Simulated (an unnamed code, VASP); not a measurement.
# Cross-check of Te7Pd20 (R-3) between VASP and the unnamed code, part 3 of 3

Aim: how closely do two programs agree when they are given the same cell, functional and k mesh? Of the first pair: The structure shown is the start of the unnamed-code relaxation below; VASP solves that cell, so the two are compared at the walk's first step.

VASP 6.6.1 and the unnamed code.

So far. Step 3 (VASP: single point, r2SCAN, start cell, pair 1): The run ends at a pressure of -0.03 GPa, with forces up to 0.030 eV/Å.

### Step 6. VASP: single point, r2SCAN, relaxed cell, pair 2

Level of this step: r2SCAN; plane waves and PAW (Te, Pd) (VASP).

The same cell, functional, mesh and smearing now go to VASP, with its own data sets.

INCAR reads:

```
SYSTEM = Te7Pd20
PREC = Accurate
ENCUT = 550
EDIFF = 1E-06
NELM = 120
ISMEAR = -1
SIGMA = 0.05
LREAL = .FALSE.
ALGO = Normal
METAGGA = R2SCAN
LASPH = .TRUE.
NBANDS = 140
LORBIT = 11
LWAVE = .FALSE.
LCHARG = .FALSE.
ISIF = 2
GGA_COMPAT = .FALSE.
LMIXTAU = .TRUE.
KPAR = 4
```

POSCAR reads:

```
Te7Pd20
1.0
    5.9804059716      3.4527889976      3.7509061906
   -5.9804059716      3.4527889976      3.7509061906
    0.0000000000     -6.9055779951      3.7509061906
Te Pd
7 20
Direct
    0.0000000000      0.0000000000      0.0000000000
    0.8837114990      0.4543498915      0.7187527701
    0.7187527701      0.8837114990      0.4543498915
    0.4543498915      0.7187527701      0.8837114990
    0.1162885010      0.5456501085      0.2812472299
    0.2812472299      0.1162885010      0.5456501085
    0.5456501085      0.2812472299      0.1162885010
    0.3787572320      0.3787572320      0.3787572320
    0.6212427680      0.6212427680      0.6212427680
    0.3165709314      0.0077842147      0.2136672549
    0.2136672549      0.3165709314      0.0077842147
    0.0077842147      0.2136672549      0.3165709314
    0.6834290686      0.9922157853      0.7863327451
    0.7863327451      0.6834290686      0.9922157853
    0.9922157853      0.7863327451      0.6834290686
    0.1418878187      0.6692848961      0.9873734333
    0.9873734333      0.1418878187      0.6692848961
    0.6692848961      0.9873734333      0.1418878187
    0.8581121813      0.3307151039      0.0126265667
    0.0126265667      0.8581121813      0.3307151039
    0.3307151039      0.0126265667      0.8581121813
    0.6839774679      0.2280062260      0.4503867838
    0.4503867838      0.6839774679      0.2280062260
    0.2280062260      0.4503867838      0.6839774679
    0.3160225321      0.7719937740      0.5496132162
    0.5496132162      0.3160225321      0.7719937740
    0.7719937740      0.5496132162      0.3160225321
```

KPOINTS reads:

```
Automatic mesh
0
Gamma
5 5 5
0 0 0
```

PAW data sets: Te and Pd (PBE family, release 64).

On the command line:

```console
mpirun -np 4 vasp_std
```

Log:

```text
[banner, memory and clock lines left out]
running    4 mpi-ranks, on    1 nodes
[...]
[... a notice as in an earlier step ...]

 [... a notice as in an earlier step ...]

 LDA part: xc-table for (None), standard interpolation
 POSCAR, INCAR and KPOINTS ok, starting setup
[...]
entering main loop
       N       E                     dE             d eps       ncg     rms          rms(c)
DAV:   1     0.119699504335E+04    0.11970E+04   -0.12441E+05  6440   0.177E+03
DAV:   2    -0.606133687885E+03   -0.18031E+04   -0.17310E+04  6748   0.380E+02
DAV:   3    -0.706601766542E+03   -0.10047E+03   -0.95765E+02  7408   0.816E+01
DAV:   4    -0.709311114133E+03   -0.27093E+01   -0.26828E+01  7128   0.135E+01
[...]
DAV:  18    -0.644723763419E+03   -0.35621E-02   -0.36933E-03  6880   0.169E-01    0.956E-02
DAV:  19    -0.644723757701E+03    0.57172E-05   -0.11677E-04  6888   0.360E-02    0.376E-02
DAV:  20    -0.644723757573E+03    0.12851E-06   -0.68887E-06  6984   0.947E-03
   1 F= -.64472376E+03 E0= -.64467187E+03  d E =-.103770E+00
```

From OUTCAR (step 6):

```text
  Total        1.1367490      1.1367490      1.1011960     -0.0000001      0.0000000      0.0000000
  in kB        3.9191060      3.9191060      3.7965318     -0.0000003      0.0000000      0.0000000
  external PRESSURE =       3.8782479 kB  Pullay stress =       0.0000000 kB

 POSITION                                       TOTAL-FORCE (eV/Angst)
 -----------------------------------------------------------------------------------
      0.00000      0.00000      0.00000        -0.000000      0.000000     -0.000000
      2.56776     -0.34336      7.71492         0.009385      0.005560     -0.001896
     -0.98652      2.39542      7.71492        -0.009508      0.005348     -0.001896
     -1.58124     -2.05206      7.71492         0.000123     -0.010908     -0.001896
     -2.56776      0.34336      3.53780        -0.009385     -0.005560      0.001896
      0.98652     -2.39542      3.53780         0.009508     -0.005348      0.001896
      1.58124      2.05206      3.53780        -0.000123      0.010908      0.001896
      0.00000      0.00000      4.26205        -0.000000     -0.000000     -0.014889
      0.00000      0.00000      6.99067        -0.000000      0.000000      0.014889
      1.84667     -0.35557      2.01807         0.002767     -0.008260      0.002880
     -0.61541      1.77705      2.01807         0.005770      0.006526      0.002880
     -1.23126     -1.42148      2.01807        -0.008537      0.001734      0.002880
     -1.84667      0.35557      9.23465        -0.002767      0.008260     -0.002880
      0.61541     -1.77705      9.23465        -0.005770     -0.006526     -0.002880
[...]
-----------------------------------------------------------------------------------
    total drift:                                0.000000     -0.000000      0.000000

  FREE ENERGIE OF THE ION-ELECTRON SYSTEM (eV)
  ---------------------------------------------------
  free  energy   TOTEN  =      -644.7237575730 eV

  energy  without entropy=     -644.6199875668  energy(sigma->0) =     -644.67187257

[... 1 part as in an earlier step ...]

[... 2 further parts left out ...]
[key lines of the parts left out:]
E-fermi :  10.1994
```

The run ends at a pressure of 0.39 GPa, with forces up to 0.015 eV/Å.

### Step 7. Differences

What differs besides the data sets and the points named for the pairs above, as far as they apply: the data sets hold 472 valence electrons in the unnamed code (on its default PAW (the set named soft_2) files) and 242 in VASP; the cutoff is 500 eV in the unnamed code and 550 eV in VASP; the unnamed code's pressure holds a Pulay correction, VASP's none. Total energies have different zeros and are not compared.

The two programs side by side:

```
      quantity  unnamed  VASP  difference
pressure (GPa)    0.02  0.39       -0.37
```

The largest component of a force difference here is 10 meV/Å. VASP's last cycles still show a density residual of 4e-03, so its state may not be settled.

### Step 8. What came out

| Property | Result |
| --- | --- |
| r.m.s. force difference (single point, r2SCAN, start cell, pair 1) | 4.9 meV/Å |
| difference in pressure (single point, r2SCAN, relaxed cell, pair 2) | -0.37 GPa |

The r.m.s. force difference is 4.9 meV/Å (single point, r2SCAN, start cell, pair 1), within the 12 meV/Å picked in this series as the mark of a large difference. The data sets hold unlike numbers of valence electrons (472 in the unnamed code and 242 in VASP), so part of the differences may come from the potentials. Such differences can come from data sets, numerical settings and the points named under the comparisons, not from the functional's error against experiment.

[Lines on the potential files, build, host, timing and source positions are cut from VASP's logs without a mark.]

[Logs are printed without paths, hosts, clocks, repeated set-up lines and the standing remarks that a program may print on its own settings, such as how far it seeks lower states.]

[Hosts, paths, dates, database ids (printed as entryN), source tags and the programs' standing remarks are cut or masked in the printed files.]

[VASP runs that did not converge can be left out without a line of their own.]
